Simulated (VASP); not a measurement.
# Sr3Ca (Fm-3m) in VASP: single point with r2SCAN

Aim: the single point of Sr3Ca with r2SCAN.

All numbers are computed with VASP 6.6.1; they aren't measurements. Logs are shortened: lines on timing, memory, paths and dates and some standing lists are left out, and cuts for length are marked.

## (1) The cell of the first run

Symmetry: Fm-3m, No. 225, cubic system. Conventional cell: a = 9.461 Å, b = 9.461 Å, c = 9.461 Å, α = 90.00°, β = 90.00°, γ = 90.00°. Within 5.4 Å of Sr (site symmetry -43m) lie 10 Sr at 4.10 to 4.73 Å and 4 Ca at 4.10 Å. Within 5.4 Å of Sr (site symmetry m-3m) lie 8 Sr at 4.10 Å and 6 Ca at 4.73 Å. Within 5.4 Å of Ca (site symmetry m-3m) lie 14 Sr at 4.10 to 4.73 Å.

## (2) Single point, r2SCAN

File POSCAR:

```
Sr3Ca
1.0
    0.0000000000      4.7304520000      4.7304520000
    4.7304520000      0.0000000000      4.7304520000
    4.7304520000      4.7304520000      0.0000000000
Sr Ca
3 1
Direct
    0.2500000000      0.2500000000      0.2500000000
    0.7500000000      0.7500000000      0.7500000000
    0.5000000000      0.5000000000      0.5000000000
    0.0000000000      0.0000000000      0.0000000000
```

File INCAR.step1:

```
SYSTEM = Sr3Ca
PREC = Accurate
ENCUT = 550
ISMEAR = -1
SIGMA = 0.1
LREAL = .False.
LASPH = .True.
NELM = 120
NBANDS = 28
GGA = PE
ALGO = Normal
EDIFF = 1E-5
LWAVE = .True.
LCHARG = .False.
GGA_COMPAT = .False.
```

File INCAR.step2:

```
SYSTEM = Sr3Ca
PREC = Accurate
ENCUT = 550
EDIFF = 1E-6
ISMEAR = -1
SIGMA = 0.1
LREAL = .False.
LASPH = .True.
NELM = 120
ALGO = Normal
ISIF = 2
LWAVE = .False.
LCHARG = .True.
METAGGA = R2SCAN
LMIXTAU = .True.
LELF = .True.
LVHAR = .True.
NBANDS = 28
ISTART = 1
GGA_COMPAT = .False.
```

File KPOINTS:

```
Automatic mesh
0
Gamma
  4 4 4
  0 0 0
```

Potentials or basis: VASP PAW PBE potentials, release 64 (Sr_sv, Ca_sv).

Started as:

```sh
$ cat potpaw_PBE.64/Sr_sv/POTCAR potpaw_PBE.64/Ca_sv/POTCAR > POTCAR
$ cp INCAR.step1 INCAR
$ mpirun -np 1 vasp_std > vasp.out
$ cp INCAR.step2 INCAR
$ mpirun -np 1 vasp_std > vasp.out
```

OUTCAR:

```text
SYSTEM = Sr3Ca
   PREC = Accurate
   ENCUT = 550
   EDIFF = 1E-6
   ISMEAR = -1
   LREAL = .False.
   LASPH = .True.
   NELM = 120
   ISIF = 2
   METAGGA = R2SCAN
   ISTART = 1

 ion  position               nearest neighbor table
   1  0.250  0.250  0.250-   4 4.10   4 4.10   4 4.10   3 4.10   4 4.10   3 4.10   3 4.10   3 4.10
                             2 4.73   2 4.73   2 4.73   2 4.73   2 4.73   2 4.73
   2  0.750  0.750  0.750-   3 4.10   3 4.10   3 4.10   3 4.10   4 4.10   4 4.10   4 4.10   4 4.10
                             1 4.73   1 4.73   1 4.73   1 4.73   1 4.73   1 4.73
   3  0.500  0.500  0.500-   1 4.10   1 4.10   1 4.10   1 4.10   2 4.10   2 4.10   2 4.10   2 4.10

   4  0.000  0.000  0.000-   2 4.10   2 4.10   2 4.10   1 4.10   2 4.10   1 4.10   1 4.10   1 4.10

  LATTYP: Found a face centered cubic cell.
 ALAT       =     9.4609040000

  Lattice vectors:

 A1 = (   0.0000000000,   4.7304520000,   4.7304520000)
 A2 = (   4.7304520000,   0.0000000000,   4.7304520000)
 A3 = (   4.7304520000,   4.7304520000,   0.0000000000)

Analysis of symmetry for initial positions (statically):
=====================================================================
 Subroutine PRICEL returns:
 Original cell was already a primitive cell.

 Routine SETGRP: Setting up the symmetry group for a
 face centered cubic supercell.

 Subroutine GETGRP returns: Found 48 space group operations
 (whereof 48 operations were pure point group operations)
 out of a pool of 48 trial point group operations.

The static configuration has the point symmetry O_h .

Analysis of symmetry for dynamics (positions and initial velocities):
=====================================================================
 Subroutine PRICEL returns:
 Original cell was already a primitive cell.

 Routine SETGRP: Setting up the symmetry group for a
 face centered cubic supercell.

 Subroutine GETGRP returns: Found 48 space group operations
 (whereof 48 operations were pure point group operations)
 out of a pool of 48 trial point group operations.

The dynamic configuration has the point symmetry O_h .

 Subroutine INISYM returns: Found 48 space group operations
 (whereof 48 operations are pure point group operations),
 and found     1 'primitive' translations

----------------------------------------------------------------------------------------

                                     Primitive cell

  volume of cell :     211.7083

  direct lattice vectors                    reciprocal lattice vectors
     0.000000000  4.730452000  4.730452000    -0.105698145  0.105698145  0.105698145
     4.730452000  0.000000000  4.730452000     0.105698145 -0.105698145  0.105698145
     4.730452000  4.730452000  0.000000000     0.105698145  0.105698145 -0.105698145

  length of vectors
     6.689869375  6.689869375  6.689869375     0.183074557  0.183074557  0.183074557

  position of ions in fractional coordinates (direct lattice)
     0.250000000  0.250000000  0.250000000
     0.750000000  0.750000000  0.750000000
     0.500000000  0.500000000  0.500000000
     0.000000000  0.000000000  0.000000000

  ion indices of the primitive-cell ions
   primitive index   ion index
                 1           1
                 2           2
                 3           3
                 4           4

----------------------------------------------------------------------------------------

 KPOINTS: Automatic mesh

Automatic generation of k-mesh.
 Grid dimensions read from file:
 generate k-points for:    4    4    4

 Generating k-lattice:

  Cartesian coordinates                     Fractional coordinates (reciprocal lattice)
    -0.026424536  0.026424536  0.026424536     0.250000000  0.000000000  0.000000000
     0.026424536 -0.026424536  0.026424536     0.000000000  0.250000000  0.000000000
     0.026424536  0.026424536 -0.026424536     0.000000000  0.000000000  0.250000000

  Length of vectors
     0.045768639  0.045768639  0.045768639

  Shift w.r.t. Gamma in fractional coordinates (k-lattice)
     0.000000000  0.000000000  0.000000000

 Subroutine IBZKPT returns following result:
 ===========================================

 Found      8 irreducible k-points:

 Following reciprocal coordinates:
            Coordinates               Weight
  0.000000  0.000000  0.000000      1.000000
  0.250000  0.000000  0.000000      8.000000
  0.500000  0.000000  0.000000      4.000000
  0.250000  0.250000  0.000000      6.000000
  0.500000  0.250000  0.000000     24.000000
 -0.250000  0.250000  0.000000     12.000000
  0.500000  0.500000  0.000000      3.000000
 -0.250000  0.500000  0.250000      6.000000
   k-points           NKPTS =      8   k-points in BZ     NKDIM =      8   number of bands    NBANDS=     28
   number of dos      NEDOS =    301   number of ions     NIONS =      4
   total plane-waves  NPLWV = 157464
   dimension x,y,z NGX =    54 NGY =   54 NGZ =   54
   dimension x,y,z NGXF=   108 NGYF=  108 NGZF=  108
   ions per type =               3   1
   NGX,Y,Z   is equivalent  to a cutoff of  13.42, 13.42, 13.42 a.u.
   NGXF,Y,Z  is equivalent  to a cutoff of  26.84, 26.84, 26.84 a.u.
 SYSTEM =  Sr3Ca
   PREC   = accura    normal or accurate (medium, high low for compatibility)
   ISTART =      1    job   : 0-new  1-cont  2-samecut
   ICHARG =      0    charge: 1-file 2-atom 10-const
   ISPIN  =      1    spin polarized calculation?
   LNONCOLLINEAR =      F non collinear calculations
   LSORBIT =      F    spin-orbit coupling
   LASPH  =      T    aspherical Exc in radial PAW
   ENCUT  =  550.0 eV  40.42 Ry    6.36 a.u.  12.79 12.79 12.79*2*pi/ulx,y,z
   NELM   =    120;   NELMIN=  2; NELMDL=  0     # of ELM steps
   EDIFF  = 0.1E-05   stopping-criterion for ELM
   LREAL  =      F    real-space projection
   EDIFFG = 0.1E-04   stopping-criterion for IOM
   NSW    =      0    number of steps for IOM
   IBRION =     -1    ionic relax: 0-MD 1-quasi-New 2-CG
   NFREE  =      0    steps in history (QN), initial steepest desc. (CG)
   ISIF   =      2    stress and relaxation
   ISYM   =      2    0-nonsym 1-usesym 2-fastsym
   POTIM  = 0.5000    time-step for ionic-motion
   TEBEG  =    0.0;   TEEND  =   0.0 temperature during run
   PSTRESS=    0.0 pullay stress
   NELECT =      40.0000    total number of electrons
   NUPDOWN=      -1.0000    fix difference up-down
   EMIN   =  10.00;   EMAX   =-10.00  energy-range for DOS
   EFERMI =   0.00;   METHOD = LEGACY
   ISMEAR =    -1;   SIGMA  =   0.10  broadening in eV -4-tet -1-fermi 0-gaus
   EFERMI_NEDOS =   21; number of points for ismear=-14 and -15
   IALGO  =     38    algorithm
   IMIX   =      4    mixing-type and parameters
     AMIX     =   0.40;   BMIX     =  1.00
     AMIX_MAG =   1.60;   BMIX_MAG =  1.00
  volume/ion in A,a.u.               =      52.93       357.17
  Fermi-wavevector in a.u.,A,eV,Ry     =   0.939396  1.775202 12.006671  0.882465
  Thomas-Fermi vector in A             =   2.066704
   LORBIT       =      0    0 simple, 1 ext, 2 COOP (PROOUT), +10 PAW based schemes
   METAGGA = R2SCAN    functional components
   LHFCALC =     F    Hartree Fock is set to
   AEXX    =    0.0000 exact exchange contribution
   IVDW    =     0    specifies the selected vdW correction
   LEPSILON=     F    determine dielectric tensor
   LRPA    =     F    only Hartree local field effects (RPA)
 non-spin polarized calculation
  energy-cutoff  :      550.00
  volume of cell :      211.71
 maximum number of plane-waves:      6230
 NGX is ok and might be reduce to    54
   NGX = 25   NGY = 25   NGZ = 25

 number of electron      40.0000001 magnetization

 Free energy of the ion-electron system (eV)
  ---------------------------------------------------
  ext. energy  EPLUGINS =         0.00000000
  ---------------------------------------------------
  free energy    TOTEN  =       -52.31685786 eV

  energy without entropy =      -52.09116840  energy(sigma->0) =      -52.20401313

 E-fermi :   1.5936     XC(G=0):  -7.8066

 val. band max:        1.5730617020   @ k =  -0.2500   0.2500   0.0000
 cond. band min:       1.6027393002   @ k =   0.0000   0.0000   0.0000
 fundamental gap:      0.0296775982
 Fermi energy:         1.5936409886

 k-point     1 :       0.0000    0.0000    0.0000
  band No.  band energies     occupation
      1     -42.5753      2.00000
      2     -36.3893      2.00000
      3     -36.3282      2.00000
      4     -36.3270      2.00000
      5     -22.6623      2.00000
      6     -22.6623      2.00000
[... 20 lines left out ...]
     27       4.2659      0.00000
     28       4.2659      0.00000

 k-point     2 :       0.2500    0.0000    0.0000
  band No.  band energies     occupation
      1     -42.5753      2.00000
      2     -36.3884      2.00000
      3     -36.3286      2.00000
      4     -36.3276      2.00000
      5     -22.6623      2.00000
      6     -22.6623      2.00000
[... 20 lines left out ...]
     27       3.9177      0.00000
     28       3.9177      0.00000

 k-point     3 :       0.5000    0.0000    0.0000
  band No.  band energies     occupation
      1     -42.5753      2.00000
      2     -36.3874      2.00000
      3     -36.3289      2.00000
      4     -36.3282      2.00000
      5     -22.6623      2.00000
      6     -22.6623      2.00000
[... 20 lines left out ...]
     27       3.0917      0.00000
     28       3.0917      0.00000

 k-point     4 :       0.2500    0.2500    0.0000
  band No.  band energies     occupation
      1     -42.5753      2.00000
      2     -36.3881      2.00000
      3     -36.3288      2.00000
      4     -36.3276      2.00000
      5     -22.6623      2.00000
      6     -22.6623      2.00000
[... 20 lines left out ...]
     27       4.0687      0.00000
     28       4.5110      0.00000

 k-point     5 :       0.5000    0.2500    0.0000
  band No.  band energies     occupation
      1     -42.5753      2.00000
      2     -36.3871      2.00000
      3     -36.3291      2.00000
      4     -36.3284      2.00000
      5     -22.6624      2.00000
      6     -22.6624      2.00000
[... 20 lines left out ...]
     27       3.4789      0.00000
     28       3.5666      0.00000

 k-point     6 :      -0.2500    0.2500    0.0000
  band No.  band energies     occupation
      1     -42.5753      2.00000
      2     -36.3874      2.00000
      3     -36.3289      2.00000
      4     -36.3283      2.00000
      5     -22.6623      2.00000
      6     -22.6623      2.00000
[... 20 lines left out ...]
     27       3.6129      0.00000
     28       3.9320      0.00000

 k-point     7 :       0.5000    0.5000    0.0000
  band No.  band energies     occupation
      1     -42.5753      2.00000
      2     -36.3868      2.00000
      3     -36.3295      2.00000
      4     -36.3283      2.00000
      5     -22.6624      2.00000
      6     -22.6624      2.00000
[... 20 lines left out ...]
     27       3.9643      0.00000
     28       3.9652      0.00000

 k-point     8 :      -0.2500    0.5000    0.2500
  band No.  band energies     occupation
      1     -42.5752      2.00000
      2     -36.3868      2.00000
      3     -36.3289      2.00000
      4     -36.3289      2.00000
      5     -22.6624      2.00000
      6     -22.6623      2.00000
[... 20 lines left out ...]
     27       3.4462      0.00000
     28       3.4837      0.00000

------------------------ aborting loop because EDIFF is reached ----------------------------------------

  FORCE on cell =-STRESS in cart. coord.  units (eV):
  Direction    XX          YY          ZZ          XY          YZ          ZX
  --------------------------------------------------------------------------------------
  -------------------------------------------------------------------------------------
  Total       -0.1110891     -0.1110891     -0.1110891      0.0000000     -0.0000000      0.0000000
  in kB       -0.8407063     -0.8407063     -0.8407063      0.0000000     -0.0000000      0.0000000
  external PRESSURE =      -0.8407063 kB  Pullay stress =       0.0000000 kB

 VOLUME and BASIS-vectors are now :
 -----------------------------------------------------------------------------
  energy-cutoff  :      550.00
  volume of cell :      211.71
      direct lattice vectors                 reciprocal lattice vectors
     0.000000000  4.730452000  4.730452000    -0.105698145  0.105698145  0.105698145
     4.730452000  0.000000000  4.730452000     0.105698145 -0.105698145  0.105698145
     4.730452000  4.730452000  0.000000000     0.105698145  0.105698145 -0.105698145

 POSITION                                       TOTAL-FORCE (eV/Angst)
 -----------------------------------------------------------------------------------
      2.36523      2.36523      2.36523         0.000000     -0.000000     -0.000000
      7.09568      7.09568      7.09568         0.000000      0.000000      0.000000
      4.73045      4.73045      4.73045        -0.000000     -0.000000     -0.000000
      0.00000      0.00000      0.00000        -0.000000     -0.000000     -0.000000
 -----------------------------------------------------------------------------------
    total drift:                                0.000000      0.000000     -0.000000

  FREE ENERGIE OF THE ION-ELECTRON SYSTEM (eV)
  ---------------------------------------------------
  free  energy   TOTEN  =       -52.3168578572 eV

  energy  without entropy=      -52.0911683964  energy(sigma->0) =      -52.20401313
```

It took 6.9 min on 1 thread of Intel Xeon 8481C, shared host; peak memory 0.43 GiB.

What came out:

```
Free energy            : -52.3169 eV
Pressure               : -0.1 GPa
Band gap on the k mesh : zero (bands 20 and 21 overlap by 0.29 eV)
```

Caveat: the PAW data sets were made with another functional, which shifts forces and pressure a little.

The gap in the log of VASP goes by the Fermi energy; the results here count the filled bands.